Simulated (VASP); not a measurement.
TlBi2, 3 atoms in the cell. Symmetry: P6/mmm, No. 191, hexagonal system. The conventional cell has a = 5.709 Å, b = 5.709 Å, c = 3.394 Å, α = 90.00°, β = 90.00°, γ = 120.00°. Bi (site symmetry -6m2) is surrounded by 5 Bi at 3.30 to 3.39 Å and 6 Tl at 3.71 Å. Around Tl (site symmetry 6/mmm) lie 2 Tl at 3.39 Å and 12 Bi at 3.71 Å. The cell is a database's computed one.

* Program: VASP 6.6.1
* Task: relaxation of cell and atoms
* Functional: BLYP
* Potentials or basis: VASP PAW PBE potentials, release 64 (Bi_d, Tl_d)
* Cutoff: 600 eV
* k mesh: 6 × 6 × 8
* Occupations: fermi-dirac, width 0.05 eV
* Spin: no spin polarisation
* Further INCAR settings: ALGO = Normal; EDIFF = 1e-07; IBRION = 2; EDIFFG = -0.01; NSW = 40; ISIF = 3

Potentials or basis: VASP PAW PBE potentials, release 64 (Bi_d, Tl_d).

Run with:

```sh
$ cat potpaw_PBE.64/Bi_d/POTCAR potpaw_PBE.64/Tl_d/POTCAR > POTCAR
$ mpirun -np 1 vasp_std > vasp.out
```

Hardware: 1 thread of Intel(R) Xeon(R) Platinum 8488C (Sapphire Rapids), on a shared host.

Task: How long does it take, and how much memory?

Result: Wall time 7.5 min on 1 thread of Intel(R) Xeon(R) Platinum 8488C (Sapphire Rapids), with other jobs on the host, peak memory 0.3 GiB. Counts: scf iterations 67, k points 35, ion steps 8.
